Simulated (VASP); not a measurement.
# TeAs (Fm-3m) in VASP: relaxation of cell and atoms with r2SCAN

Aim: the relaxation of cell and atoms of TeAs with r2SCAN.

Program: VASP 6.6.1. These are calculated values, not measurements. Logs are shortened: lines on timing, memory, paths and dates and some standing lists are left out, and cuts for length are marked.

### Step 1. The cell of the first run

It takes space group Fm-3m (No. 225, cubic). The conventional cell has a = 5.935 Å, b = 5.935 Å, c = 5.935 Å, α = 90.00°, β = 90.00°, γ = 90.00°. Te (site symmetry m-3m) has 6 As at 2.97 Å within 3.9 Å. As (site symmetry m-3m) has 6 Te at 2.97 Å within 3.9 Å.

### Step 2. Relaxation of cell and atoms, r2SCAN

Contents of POSCAR:

```
TeAs
1.0
    0.0000000000      2.9676670000      2.9676670000
    2.9676670000      0.0000000000      2.9676670000
    2.9676670000      2.9676670000      0.0000000000
Te As
1 1
Direct
    0.5000000000      0.5000000000      0.5000000000
    0.0000000000      0.0000000000      0.0000000000
```

Contents of INCAR.step1:

```
SYSTEM = TeAs
PREC     = Accurate       ! precision mode
ENCUT    = 600            ! plane-wave cutoff, eV
ISMEAR   = 0              ! smearing method
SIGMA    = 0.1            ! smearing width, eV
LREAL    = .FALSE.        ! projectors in reciprocal space
LASPH    = .TRUE.         ! aspherical terms in the spheres
NELM     = 100            ! most SCF steps
GGA      = PE             ! functional
ALGO     = Normal         ! electronic algorithm
EDIFF    = 1E-4           ! SCF threshold, eV
LWAVE    = .TRUE.         ! write WAVECAR
LCHARG   = .FALSE.        ! write CHGCAR
```

Contents of INCAR.step2:

```
SYSTEM = TeAs
PREC     = Accurate       ! precision mode
ENCUT    = 600            ! plane-wave cutoff, eV
EDIFF    = 1E-6           ! SCF threshold, eV
ISMEAR   = 0              ! smearing method
SIGMA    = 0.1            ! smearing width, eV
LREAL    = .FALSE.        ! projectors in reciprocal space
LASPH    = .TRUE.         ! aspherical terms in the spheres
NELM     = 100            ! most SCF steps
ALGO     = Normal         ! electronic algorithm
ISIF     = 3              ! what is computed and relaxed
LWAVE    = .FALSE.        ! write WAVECAR
LCHARG   = .FALSE.        ! write CHGCAR
METAGGA  = R2SCAN         ! meta-GGA
LMIXTAU  = .TRUE.       
IBRION   = 2              ! ionic algorithm
NSW      = 100            ! ionic steps
EDIFFG   = -0.005         ! ionic threshold
ISTART   = 1
```

Contents of KPOINTS:

```
Automatic mesh
0
G
  12 12 12
  0 0 0
```

Potentials or basis: VASP PAW PBE potentials, release 64 (Te, As).

Launch:

```bash
$ cat potpaw_PBE.64/Te/POTCAR potpaw_PBE.64/As/POTCAR > POTCAR
$ cp INCAR.step1 INCAR
$ mpirun -np 1 vasp_std > vasp.out
$ cp INCAR.step2 INCAR
$ mpirun -np 1 vasp_std > vasp.out
```

OUTCAR:

```text
SYSTEM = TeAs
   PREC = Accurate
   ENCUT = 600
   EDIFF = 1E-6
   ISMEAR = 0
   LREAL = .FALSE.
   LASPH = .TRUE.
   NELM = 100
   ISIF = 3
   METAGGA = R2SCAN
   IBRION = 2
   NSW = 100
   EDIFFG = -0.005
   ISTART = 1

 ion  position               nearest neighbor table
   1  0.500  0.500  0.500-   2 2.97   2 2.97   2 2.97   2 2.97   2 2.97   2 2.97
   2  0.000  0.000  0.000-   1 2.97   1 2.97   1 2.97   1 2.97   1 2.97   1 2.97

  LATTYP: Found a face centered cubic cell.
 ALAT       =     5.9353340000

  Lattice vectors:

 A1 = (   0.0000000000,   2.9676670000,   2.9676670000)
 A2 = (   2.9676670000,   0.0000000000,   2.9676670000)
 A3 = (   2.9676670000,   2.9676670000,   0.0000000000)

Analysis of symmetry for initial positions (statically):
=====================================================================
 Subroutine PRICEL returns:
 Original cell was already a primitive cell.

 Routine SETGRP: Setting up the symmetry group for a
 face centered cubic supercell.

 Subroutine GETGRP returns: Found 48 space group operations
 (whereof 48 operations were pure point group operations)
 out of a pool of 48 trial point group operations.

The static configuration has the point symmetry O_h .

Analysis of symmetry for dynamics (positions and initial velocities):
=====================================================================
 Subroutine PRICEL returns:
 Original cell was already a primitive cell.

 Routine SETGRP: Setting up the symmetry group for a
 face centered cubic supercell.

 Subroutine GETGRP returns: Found 48 space group operations
 (whereof 48 operations were pure point group operations)
 out of a pool of 48 trial point group operations.

The dynamic configuration has the point symmetry O_h .

 Subroutine INISYM returns: Found 48 space group operations
 (whereof 48 operations are pure point group operations),
 and found     1 'primitive' translations

----------------------------------------------------------------------------------------

                                     Primitive cell

  volume of cell :      52.2728

  direct lattice vectors                    reciprocal lattice vectors
     0.000000000  2.967667000  2.967667000    -0.168482515  0.168482515  0.168482515
     2.967667000  0.000000000  2.967667000     0.168482515 -0.168482515  0.168482515
     2.967667000  2.967667000  0.000000000     0.168482515  0.168482515 -0.168482515

  length of vectors
     4.196914920  4.196914920  4.196914920     0.291820276  0.291820276  0.291820276

  position of ions in fractional coordinates (direct lattice)
     0.500000000  0.500000000  0.500000000
     0.000000000  0.000000000  0.000000000

  ion indices of the primitive-cell ions
   primitive index   ion index
                 1           1
                 2           2

----------------------------------------------------------------------------------------

 KPOINTS: Automatic mesh

Automatic generation of k-mesh.
 Grid dimensions read from file:
 generate k-points for:   12   12   12

 Generating k-lattice:

  Cartesian coordinates                     Fractional coordinates (reciprocal lattice)
    -0.014040210  0.014040210  0.014040210     0.083333333  0.000000000  0.000000000
     0.014040210 -0.014040210  0.014040210     0.000000000  0.083333333  0.000000000
     0.014040210  0.014040210 -0.014040210     0.000000000  0.000000000  0.083333333

  Length of vectors
     0.024318356  0.024318356  0.024318356

  Shift w.r.t. Gamma in fractional coordinates (k-lattice)
     0.000000000  0.000000000  0.000000000

 Subroutine IBZKPT returns following result:
 ===========================================

 Found     72 irreducible k-points:

 Following reciprocal coordinates:
            Coordinates               Weight
  0.000000  0.000000  0.000000      1.000000
  0.083333  0.000000  0.000000      8.000000
  0.166667  0.000000  0.000000      8.000000
  0.250000  0.000000  0.000000      8.000000
  0.333333  0.000000  0.000000      8.000000
  0.416667  0.000000  0.000000      8.000000
[... 16 lines left out ...]
  0.500000  0.166667  0.000000     24.000000
 -0.416667  0.166667  0.000000     24.000000
 [... further k-points ...]
   k-points           NKPTS =     72   k-points in BZ     NKDIM =     72   number of bands    NBANDS=      9
   number of dos      NEDOS =    301   number of ions     NIONS =      2
   total plane-waves  NPLWV =  46656
   dimension x,y,z NGX =    36 NGY =   36 NGZ =   36
   dimension x,y,z NGXF=    72 NGYF=   72 NGZF=   72
   ions per type =               1   1
   NGX,Y,Z   is equivalent  to a cutoff of  14.26, 14.26, 14.26 a.u.
   NGXF,Y,Z  is equivalent  to a cutoff of  28.52, 28.52, 28.52 a.u.
 SYSTEM =  TeAs
   PREC   = accura    normal or accurate (medium, high low for compatibility)
   ISTART =      1    job   : 0-new  1-cont  2-samecut
   ICHARG =      0    charge: 1-file 2-atom 10-const
   ISPIN  =      1    spin polarized calculation?
   LNONCOLLINEAR =      F non collinear calculations
   LSORBIT =      F    spin-orbit coupling
   LASPH  =      T    aspherical Exc in radial PAW
   ENCUT  =  600.0 eV  44.10 Ry    6.64 a.u.   8.38  8.38  8.38*2*pi/ulx,y,z
   NELM   =    100;   NELMIN=  2; NELMDL=  0     # of ELM steps
   EDIFF  = 0.1E-05   stopping-criterion for ELM
   LREAL  =      F    real-space projection
   EDIFFG = -.5E-02   stopping-criterion for IOM
   NSW    =    100    number of steps for IOM
   IBRION =      2    ionic relax: 0-MD 1-quasi-New 2-CG
   NFREE  =      1    steps in history (QN), initial steepest desc. (CG)
   ISIF   =      3    stress and relaxation
   ISYM   =      2    0-nonsym 1-usesym 2-fastsym
   POTIM  = 0.5000    time-step for ionic-motion
   TEBEG  =    0.0;   TEEND  =   0.0 temperature during run
   PSTRESS=    0.0 pullay stress
   NELECT =      11.0000    total number of electrons
   NUPDOWN=      -1.0000    fix difference up-down
   EMIN   =  10.00;   EMAX   =-10.00  energy-range for DOS
   EFERMI =   0.00;   METHOD = LEGACY
   ISMEAR =     0;   SIGMA  =   0.10  broadening in eV -4-tet -1-fermi 0-gaus
   EFERMI_NEDOS =   21; number of points for ismear=-14 and -15
   IALGO  =     38    algorithm
   IMIX   =      4    mixing-type and parameters
     AMIX     =   0.40;   BMIX     =  1.00
     AMIX_MAG =   1.60;   BMIX_MAG =  1.00
  volume/ion in A,a.u.               =      26.14       176.38
  Fermi-wavevector in a.u.,A,eV,Ry     =   0.973749  1.840120 12.900881  0.948188
  Thomas-Fermi vector in A             =   2.104154
   LORBIT       =      0    0 simple, 1 ext, 2 COOP (PROOUT), +10 PAW based schemes
   METAGGA = R2SCAN    functional components
   LHFCALC =     F    Hartree Fock is set to
   AEXX    =    0.0000 exact exchange contribution
   IVDW    =     0    specifies the selected vdW correction
   LEPSILON=     F    determine dielectric tensor
   LRPA    =     F    only Hartree local field effects (RPA)
 conjugate gradient relaxation of ions
 non-spin polarized calculation
 Gauss-broadening in eV      SIGMA  =   0.10
  energy-cutoff  :      600.00
  volume of cell :       52.27
 maximum number of plane-waves:      1807
 NGX is ok and might be reduce to    36
   NGX = 17   NGY = 17   NGZ = 17

--------------------------------------- Ionic step        1  -------------------------------------------

 number of electron      11.0000000 magnetization

 Free energy of the ion-electron system (eV)
  ---------------------------------------------------
  ext. energy  EPLUGINS =         0.00000000
  ---------------------------------------------------
  free energy    TOTEN  =       -39.82757925 eV

  energy without entropy =      -39.82216207  energy(sigma->0) =      -39.82487066

------------------------ aborting loop because EDIFF is reached ----------------------------------------

  FORCE on cell =-STRESS in cart. coord.  units (eV):
  Direction    XX          YY          ZZ          XY          YZ          ZX
  --------------------------------------------------------------------------------------
  -------------------------------------------------------------------------------------
  Total       -0.3667329     -0.3667329     -0.3667329      0.0000000      0.0000000     -0.0000000
  in kB      -11.2404815    -11.2404815    -11.2404815      0.0000000      0.0000000     -0.0000000
  external PRESSURE =     -11.2404815 kB  Pullay stress =       0.0000000 kB
[... 57 lines left out ...]
  energy  without entropy=      -39.8244240013  energy(sigma->0) =      -39.82706609

--------------------------------------- Ionic step        3  -------------------------------------------

 number of electron      11.0000000 magnetization

 Free energy of the ion-electron system (eV)
  ---------------------------------------------------
  ext. energy  EPLUGINS =         0.00000000
  ---------------------------------------------------
  free energy    TOTEN  =       -39.83074353 eV

  energy without entropy =      -39.82544360  energy(sigma->0) =      -39.82809356

 E-fermi :   6.4862     XC(G=0): -10.3313

 val. band max:        6.4783399472   @ k =  -0.4167   0.1667   0.0000
 cond. band min:       6.5037847089   @ k =   0.5000   0.0833   0.0000
 fundamental gap:      0.0254447617
 Fermi energy:         6.4862283448

 k-point     1 :       0.0000    0.0000    0.0000
  band No.  band energies     occupation
      1      -8.4975      2.00000
      2      -0.5450      2.00000
      3       3.6509      2.00000
      4       3.6509      2.00000
      5       3.6509      2.00000
      6       8.9787      0.00000
      7       8.9787      0.00000
      8       8.9787      0.00000
      9      11.8247      0.00000
[... 265 lines left out ...]
 k-point    24 :      -0.4167    0.1667    0.0000
  band No.  band energies     occupation
      1      -5.8451      2.00000
      2      -5.1291      2.00000
      3       1.9880      2.00000
      4       3.5682      2.00000
      5       3.9928      2.00000
      6       6.4783      1.08883
      7       7.1758      0.00000
      8       8.9712      0.00000
      9      14.0042      0.00000

 [... further k-points ...]

------------------------ aborting loop because EDIFF is reached ----------------------------------------

  FORCE on cell =-STRESS in cart. coord.  units (eV):
  Direction    XX          YY          ZZ          XY          YZ          ZX
  --------------------------------------------------------------------------------------
  -------------------------------------------------------------------------------------
  Total        0.0045649      0.0045649      0.0045649      0.0000000      0.0000000     -0.0000000
  in kB        0.1423226      0.1423226      0.1423226      0.0000000      0.0000000     -0.0000000
  external PRESSURE =       0.1423226 kB  Pullay stress =       0.0000000 kB
[... 17 lines left out ...]
  FREE ENERGIE OF THE ION-ELECTRON SYSTEM (eV)
  ---------------------------------------------------
  free  energy   TOTEN  =       -39.8307435296 eV

  energy  without entropy=      -39.8254435973  energy(sigma->0) =      -39.82809356

 reached required accuracy - stopping structural energy minimisation
```

Wall time 5.2 min (1 thread of Intel Xeon Platinum 8259CL at 2.50GHz (Skylake/Cascade Lake), shared host); peak memory 0.26 GiB.

Results:

```yaml
Free_energy: -39.8307 eV
Relaxed_volume: 25.69 Å³/atom
Relaxed_cell: a = 4.173 Å, b = 4.173 Å, c = 4.173 Å, α = 60.00°, β = 60.00°, γ = 60.00°
Space_group_after_relaxing_to_0.1_Å: Fm-3m (No. 225)
Energy_gained_by_relaxing: 1.6 meV/atom
Ionic_steps: 3
Pressure_after_relaxing: 0.0 GPa
Band_gap_on_the_k_mesh: zero (an odd number of electrons rules out a gap without spin polarisation)
```

The path:
| step | energy change (eV) | largest force (eV/Å) | pressure (GPa) | volume (Å³) |
| --- | --- | --- | --- | --- |
| 1 | 0.0000 | 0.0000 | -1.12 | 52.27 |
| 2 | -0.0021 | 0.0000 | 0.69 | 50.90 |
| 3 | -0.0032 | 0.0000 | 0.01 | 51.39 |

Final structure:
```
Te As
1.0
     0.00000    2.95084    2.95084
     2.95084    0.00000    2.95084
     2.95084    2.95084    0.00000
Te As
1 1
Direct
  0.50000 0.50000 0.50000
  0.00000 0.00000 0.00000
```

Caveat: the PAW data sets were made with another functional, which shifts forces and pressure a little; spin-orbit coupling is left out, which moves the levels of the heavy elements; an odd number of electrons without spin polarisation forces a metal; a magnetic or distorted state may lie lower.

The gap in the log of VASP goes by the Fermi energy; the results here count the filled bands.